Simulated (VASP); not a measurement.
# HfZr3S8 (P-3m1) in VASP: relaxation of cell and atoms with PBEsol

Aim: the relaxation of cell and atoms of HfZr3S8 with PBEsol.

Program: VASP 6.6.1. These are calculated values, not measurements. Logs are shortened: lines on timing, memory, paths and dates and some standing lists are left out, and cuts for length are marked.

## (1) The cell of the first run

It takes space group P-3m1 (No. 164, trigonal). Conventional cell: a = 7.238 Å, b = 7.238 Å, c = 5.898 Å, α = 90.00°, β = 90.00°, γ = 120.00°. Within 3.4 Å of Hf (site symmetry -3m) lie 6 S at 2.54 Å. Zr (site symmetry 2/m) has 6 S at 2.54 Å within 3.4 Å. S (site symmetry m) has 1 Hf at 2.54 Å and 2 Zr at 2.54 Å within 3.4 Å. Within 3.4 Å of S (site symmetry 3m) lie 3 Zr at 2.54 Å.

## (2) Relaxation of cell and atoms, PBEsol

INCAR

```
SYSTEM = HfZr3S8
PREC = Accurate
ENCUT = 500
EDIFF = 1E-7
ISMEAR = 0
SIGMA = 0.02
LREAL = .FALSE.
LASPH = .TRUE.
NELM = 120
ALGO = Normal
ISIF = 3
LWAVE = .FALSE.
LCHARG = .FALSE.
GGA = PS
IBRION = 2
NSW = 80
EDIFFG = -0.015
GGA_COMPAT = .FALSE.
NELMIN = 4
KPAR = 4
```

KPOINTS

```
regular mesh
0
G
  6 6 6
  0 0 0
```

POSCAR

```
HfZr3S8
1.0
    0.0000000000      0.0000000000     -5.8981224541
   -3.6189648100      6.2682309217      0.0000000000
    7.2379296200      0.0000000000      0.0000000000
Hf Zr S
1 3 8
Direct
    0.0000000000      0.5000000000      0.5000000000
    0.0000000000      0.0000000000      0.5000000000
    0.0000000000      0.5000000000      0.0000000000
    0.0000000000      0.0000000000      0.0000000000
    0.2461604554      0.1666666667      0.3333333333
    0.2461604554      0.6666666667      0.3333333333
    0.2461604554      0.1666666667      0.8333333333
    0.2461604554      0.6666666667      0.8333333333
    0.7538395446      0.3333333333      0.1666666667
    0.7538395446      0.8333333333      0.1666666667
    0.7538395446      0.3333333333      0.6666666667
    0.7538395446      0.8333333333      0.6666666667
```

Potentials or basis: VASP PAW PBE potentials, release 64 (Hf_pv, Zr_sv, S).

Run with:

```console
$ cat potpaw_PBE.64/Hf_pv/POTCAR potpaw_PBE.64/Zr_sv/POTCAR potpaw_PBE.64/S/POTCAR > POTCAR
$ mpirun -np 4 vasp_std > vasp.out
```

OUTCAR:

```text
SYSTEM = HfZr3S8
   PREC = Accurate
   ENCUT = 500
   EDIFF = 1E-7
   ISMEAR = 0
   LREAL = .FALSE.
   LASPH = .TRUE.
   NELM = 120
   ISIF = 3
   GGA = PS
   IBRION = 2
   NSW = 80
   EDIFFG = -0.015
   NELMIN = 4

 ion  position               nearest neighbor table
   1  0.000  0.500  0.500-   5 2.54  12 2.54   9 2.54   8 2.54  11 2.54   6 2.54   2 3.62   4 3.62
                             2 3.62   4 3.62   3 3.62   3 3.62
   2  0.000  0.000  0.500-   6 2.54  11 2.54  10 2.54   7 2.54   5 2.54  12 2.54   1 3.62   3 3.62
                             1 3.62   3 3.62   4 3.62   4 3.62
   3  0.000  0.500  0.000-   7 2.54  10 2.54   6 2.54  11 2.54   8 2.54   9 2.54   2 3.62   4 3.62
                             4 3.62   2 3.62   1 3.62   1 3.62
   4  0.000  0.000  0.000-   8 2.54   9 2.54   5 2.54  12 2.54  10 2.54   7 2.54   1 3.62   3 3.62
                             3 3.62   1 3.62   2 3.62   2 3.62
   5  0.246  0.167  0.333-   1 2.54   4 2.54   2 2.54
   6  0.246  0.667  0.333-   2 2.54   3 2.54   1 2.54
   7  0.246  0.167  0.833-   3 2.54   2 2.54   4 2.54
   8  0.246  0.667  0.833-   4 2.54   1 2.54   3 2.54
   9  0.754  0.333  0.167-   4 2.54   1 2.54   3 2.54
  10  0.754  0.833  0.167-   3 2.54   2 2.54   4 2.54
  11  0.754  0.333  0.667-   2 2.54   3 2.54   1 2.54
  12  0.754  0.833  0.667-   1 2.54   4 2.54   2 2.54

  LATTYP: Found a hexagonal cell.
 ALAT       =     7.2379296200
 C/A-ratio  =     0.8148908270

  Lattice vectors:

 A1 = (  -3.6189648100,   6.2682309217,   0.0000000000)
 A2 = (   7.2379296200,   0.0000000000,   0.0000000000)
 A3 = (   0.0000000000,   0.0000000000,  -5.8981224541)

Analysis of symmetry for initial positions (statically):
=====================================================================
 Subroutine PRICEL returns:
 Original cell was already a primitive cell.

 Routine SETGRP: Setting up the symmetry group for a
 hexagonal supercell.

 Subroutine GETGRP returns: Found 12 space group operations
 (whereof  4 operations were pure point group operations)
 out of a pool of 24 trial point group operations.

The static configuration has the point symmetry C_2h.
 The point group associated with its full space group is D_3d.

Analysis of symmetry for dynamics (positions and initial velocities):
=====================================================================
 Subroutine PRICEL returns:
 Original cell was already a primitive cell.

 Routine SETGRP: Setting up the symmetry group for a
 hexagonal supercell.

 Subroutine GETGRP returns: Found 12 space group operations
 (whereof  4 operations were pure point group operations)
 out of a pool of 24 trial point group operations.

The dynamic configuration has the point symmetry C_2h.
 The point group associated with its full space group is D_3d.

 Subroutine INISYM returns: Found 12 space group operations
 (whereof  4 operations are pure point group operations),
 and found     1 'primitive' translations

----------------------------------------------------------------------------------------

                                     Primitive cell

  volume of cell :     267.5920

  direct lattice vectors                    reciprocal lattice vectors
     0.000000000  0.000000000 -5.898122454     0.000000000  0.000000000 -0.169545480
    -3.618964810  6.268230922  0.000000000     0.000000000  0.159534646  0.000000000
     7.237929620  0.000000000  0.000000000     0.138161056  0.079767323  0.000000000

  length of vectors
     5.898122454  7.237929620  7.237929620     0.169545480  0.159534646  0.159534646

  position of ions in fractional coordinates (direct lattice)
     0.000000000  0.500000000  0.500000000
     0.000000000  0.000000000  0.500000000
     0.000000000  0.500000000  0.000000000
     0.000000000  0.000000000  0.000000000
     0.246160455  0.166666667  0.333333333
     0.246160455  0.666666667  0.333333333
     0.246160455  0.166666667  0.833333333
     0.246160455  0.666666667  0.833333333
     0.753839545  0.333333333  0.166666667
     0.753839545  0.833333333  0.166666667
     0.753839545  0.333333333  0.666666667
     0.753839545  0.833333333  0.666666667

  ion indices of the primitive-cell ions
   primitive index   ion index
                 1           1
                 2           2
                 3           3
                 4           4
                 5           5
                 6           6
                 7           7
                 8           8
                 9           9
                10          10
                11          11
                12          12

----------------------------------------------------------------------------------------

 KPOINTS: regular mesh

Automatic generation of k-mesh.
 Grid dimensions read from file:
 generate k-points for:    6    6    6

 Generating k-lattice:

  Cartesian coordinates                     Fractional coordinates (reciprocal lattice)
     0.000000000  0.000000000 -0.028257580     0.166666667  0.000000000  0.000000000
     0.000000000  0.026589108  0.000000000     0.000000000  0.166666667  0.000000000
     0.023026843  0.013294554  0.000000000     0.000000000  0.000000000  0.166666667

  Length of vectors
     0.028257580  0.026589108  0.026589108

  Shift w.r.t. Gamma in fractional coordinates (k-lattice)
     0.000000000  0.000000000  0.000000000

 Subroutine IBZKPT returns following result:
 ===========================================

 Found     34 irreducible k-points:

 Following reciprocal coordinates:
            Coordinates               Weight
  0.000000  0.000000  0.000000      1.000000
  0.166667  0.000000  0.000000      2.000000
  0.333333  0.000000  0.000000      2.000000
  0.500000  0.000000  0.000000      1.000000
  0.000000  0.166667  0.000000      6.000000
  0.166667  0.166667  0.000000      6.000000
[... 16 lines left out ...]
  0.333333  0.166667  0.166667     12.000000
  0.500000  0.166667  0.166667      6.000000
 [... further k-points ...]
   k-points           NKPTS =     34   k-points in BZ     NKDIM =     34   number of bands    NBANDS=     56
   number of dos      NEDOS =    301   number of ions     NIONS =     12
   total plane-waves  NPLWV = 139968
   dimension x,y,z NGX =    48 NGY =   54 NGZ =   54
   dimension x,y,z NGXF=    96 NGYF=  108 NGZF=  108
   ions per type =               1   3   8
   NGX,Y,Z   is equivalent  to a cutoff of  13.53, 12.40, 12.40 a.u.
   NGXF,Y,Z  is equivalent  to a cutoff of  27.06, 24.81, 24.81 a.u.
 SYSTEM =  HfZr3S8
   PREC   = accura    normal or accurate (medium, high low for compatibility)
   ISTART =      0    job   : 0-new  1-cont  2-samecut
   ICHARG =      2    charge: 1-file 2-atom 10-const
   ISPIN  =      1    spin polarized calculation?
   LNONCOLLINEAR =      F non collinear calculations
   LSORBIT =      F    spin-orbit coupling
   LASPH  =      T    aspherical Exc in radial PAW
   ENCUT  =  500.0 eV  36.75 Ry    6.06 a.u.  10.75 13.20 13.20*2*pi/ulx,y,z
   NELM   =    120;   NELMIN=  4; NELMDL= -5     # of ELM steps
   EDIFF  = 0.1E-06   stopping-criterion for ELM
   LREAL  =      F    real-space projection
   EDIFFG = -.1E-01   stopping-criterion for IOM
   NSW    =     80    number of steps for IOM
   IBRION =      2    ionic relax: 0-MD 1-quasi-New 2-CG
   NFREE  =      1    steps in history (QN), initial steepest desc. (CG)
   ISIF   =      3    stress and relaxation
   ISYM   =      2    0-nonsym 1-usesym 2-fastsym
   POTIM  = 0.5000    time-step for ionic-motion
   TEBEG  =    0.0;   TEEND  =   0.0 temperature during run
   PSTRESS=    0.0 pullay stress
   NELECT =      94.0000    total number of electrons
   NUPDOWN=      -1.0000    fix difference up-down
   EMIN   =  10.00;   EMAX   =-10.00  energy-range for DOS
   EFERMI =   0.00;   METHOD = LEGACY
   ISMEAR =     0;   SIGMA  =   0.02  broadening in eV -4-tet -1-fermi 0-gaus
   EFERMI_NEDOS =   21; number of points for ismear=-14 and -15
   IALGO  =     38    algorithm
   IMIX   =      4    mixing-type and parameters
     AMIX     =   0.40;   BMIX     =  1.00
     AMIX_MAG =   1.60;   BMIX_MAG =  1.00
  volume/ion in A,a.u.               =      22.30       150.48
  Fermi-wavevector in a.u.,A,eV,Ry     =   1.155118  2.182857 18.154225  1.334298
  Thomas-Fermi vector in A             =   2.291749
   LORBIT       =      0    0 simple, 1 ext, 2 COOP (PROOUT), +10 PAW based schemes
   GGA     = PS    functional components
   LHFCALC =     F    Hartree Fock is set to
   AEXX    =    0.0000 exact exchange contribution
   IVDW    =     0    specifies the selected vdW correction
   LEPSILON=     F    determine dielectric tensor
   LRPA    =     F    only Hartree local field effects (RPA)
 conjugate gradient relaxation of ions
 non-spin polarized calculation
 Gauss-broadening in eV      SIGMA  =   0.02
  energy-cutoff  :      500.00
  volume of cell :      267.59
 maximum number of plane-waves:      6826
 NGX is ok and might be reduce to    48
   NGX = 21   NGY = 27   NGZ = 27

--------------------------------------- Ionic step        1  -------------------------------------------

 number of electron      94.0000010 magnetization

 Free energy of the ion-electron system (eV)
  ---------------------------------------------------
  ext. energy  EPLUGINS =         0.00000000
  ---------------------------------------------------
  free energy    TOTEN  =       -91.72902140 eV

  energy without entropy =      -91.72902140  energy(sigma->0) =      -91.72902140

------------------------ aborting loop because EDIFF is reached ----------------------------------------

  FORCE on cell =-STRESS in cart. coord.  units (eV):
  Direction    XX          YY          ZZ          XY          YZ          ZX
  --------------------------------------------------------------------------------------
  -------------------------------------------------------------------------------------
  Total       -0.1604141     -0.1604141     -0.0217507     -0.0000000     -0.0000000      0.0000000
  in kB       -0.9604616     -0.9604616     -0.1302300     -0.0000000     -0.0000000      0.0000000
  external PRESSURE =      -0.6837177 kB  Pullay stress =       0.0000000 kB
[... 169 lines left out ...]
  energy  without entropy=      -91.7405534879  energy(sigma->0) =      -91.74055349

--------------------------------------- Ionic step        5  -------------------------------------------

 number of electron      94.0000004 magnetization

 Free energy of the ion-electron system (eV)
  ---------------------------------------------------
  ext. energy  EPLUGINS =         0.00000000
  ---------------------------------------------------
  free energy    TOTEN  =       -91.74114387 eV

  energy without entropy =      -91.74114387  energy(sigma->0) =      -91.74114387

 E-fermi :   4.6207     XC(G=0):  -9.8552

 val. band max:        4.3782502651   @ k =   0.0000   0.1667   0.0000
 cond. band min:       5.1481738535   @ k =   0.5000   0.0000   0.0000
 fundamental gap:      0.7699235883
 Fermi energy:         4.6207373304

 k-point     1 :       0.0000    0.0000    0.0000
  band No.  band energies     occupation
      1     -44.4235      2.00000
      2     -44.4058      2.00000
      3     -44.4058      2.00000
      4     -26.1878      2.00000
      5     -26.1878      2.00000
      6     -26.1743      2.00000
[... 1405 lines left out ...]
     55       7.7203      0.00000
     56       7.7328      0.00000

 [... further k-points ...]

------------------------ aborting loop because EDIFF is reached ----------------------------------------

  FORCE on cell =-STRESS in cart. coord.  units (eV):
  Direction    XX          YY          ZZ          XY          YZ          ZX
  --------------------------------------------------------------------------------------
  -------------------------------------------------------------------------------------
  Total        0.0032419      0.0032419     -0.0384749      0.0000000      0.0000000      0.0000000
  in kB        0.0194294      0.0194294     -0.2305870      0.0000000      0.0000000      0.0000000
  external PRESSURE =      -0.0639094 kB  Pullay stress =       0.0000000 kB
[... 27 lines left out ...]
  FREE ENERGIE OF THE ION-ELECTRON SYSTEM (eV)
  ---------------------------------------------------
  free  energy   TOTEN  =       -91.7411438697 eV

  energy  without entropy=      -91.7411438697  energy(sigma->0) =      -91.74114387

 reached required accuracy - stopping structural energy minimisation
```

Wall time 10 min (4 MPI ranks of Intel Xeon Platinum 8488C (Sapphire Rapids), shared host); peak memory 0.66 GiB.

Results:

```yaml
Free_energy: -91.7411 eV
Relaxed_volume: 22.28 Å³/atom
Relaxed_cell: a = 5.900 Å, b = 7.234 Å, c = 7.234 Å, α = 120.00°, β = 90.00°, γ = 90.00°
Space_group_after_relaxing_to_0.1_Å: P-3m1 (No. 164)
Energy_gained_by_relaxing: 1.0 meV/atom
Ionic_steps: 5
Pressure_after_relaxing: 0.0 GPa
Largest_force_after_relaxing: 0.008 eV/Å
Band_gap_on_the_k_mesh: 0.77 eV (least direct gap 0.96 eV)
```

Forces in eV/Å, atoms in the order of the input:
```
Hf   0.000  0.000  0.000
Zr   0.000  0.000  0.000
Zr   0.000  0.000  0.000
Zr   0.000  0.000  0.000
S    0.000  0.002 -0.005
S    0.002 -0.001 -0.005
S    0.000  0.000  0.008
S   -0.002 -0.001 -0.005
S    0.002  0.001  0.005
S    0.000  0.000 -0.008
S   -0.002  0.001  0.005
S    0.000 -0.002  0.005
```

The path:
```csv
step,energy change (eV),largest force (eV/Å),pressure (GPa),volume (Å³)
1,0.0000,0.2135,-0.07,267.59
2,-0.0099,0.0924,0.06,267.22
3,-0.0119,0.0280,0.16,266.97
4,-0.0115,0.0423,-0.26,267.91
5,-0.0121,0.0081,-0.01,267.33
```

Final structure:
```
Hf Zr S
1.0
     0.00000    0.00000   -5.89956
    -3.61677    6.26444    0.00000
     7.23355    0.00000    0.00000
Hf Zr S
1 3 8
Cartesian
  1.8084 3.1322 0.0000
  3.6168 0.0000 0.0000
  -1.8084 3.1322 0.0000
  0.0000 0.0000 0.0000
  1.8084 1.0619 -1.4510
  0.0154 4.1674 -1.4510
  5.4252 1.0441 -1.4588
  3.6014 4.1674 -1.4510
  0.0154 2.0970 -4.4486
  -1.8084 5.2204 -4.4408
  3.6014 2.0970 -4.4486
  1.8084 5.2026 -4.4486
```

Caveat: semilocal functionals underestimate gaps, and a narrow one can read as zero; the PAW data sets were made with another functional, which shifts forces and pressure a little; spin-orbit coupling is left out, which moves the levels of the heavy elements; this functional lacks dispersion, which binds layers or chains, so the pressure and a relaxed spacing across them are unreliable.
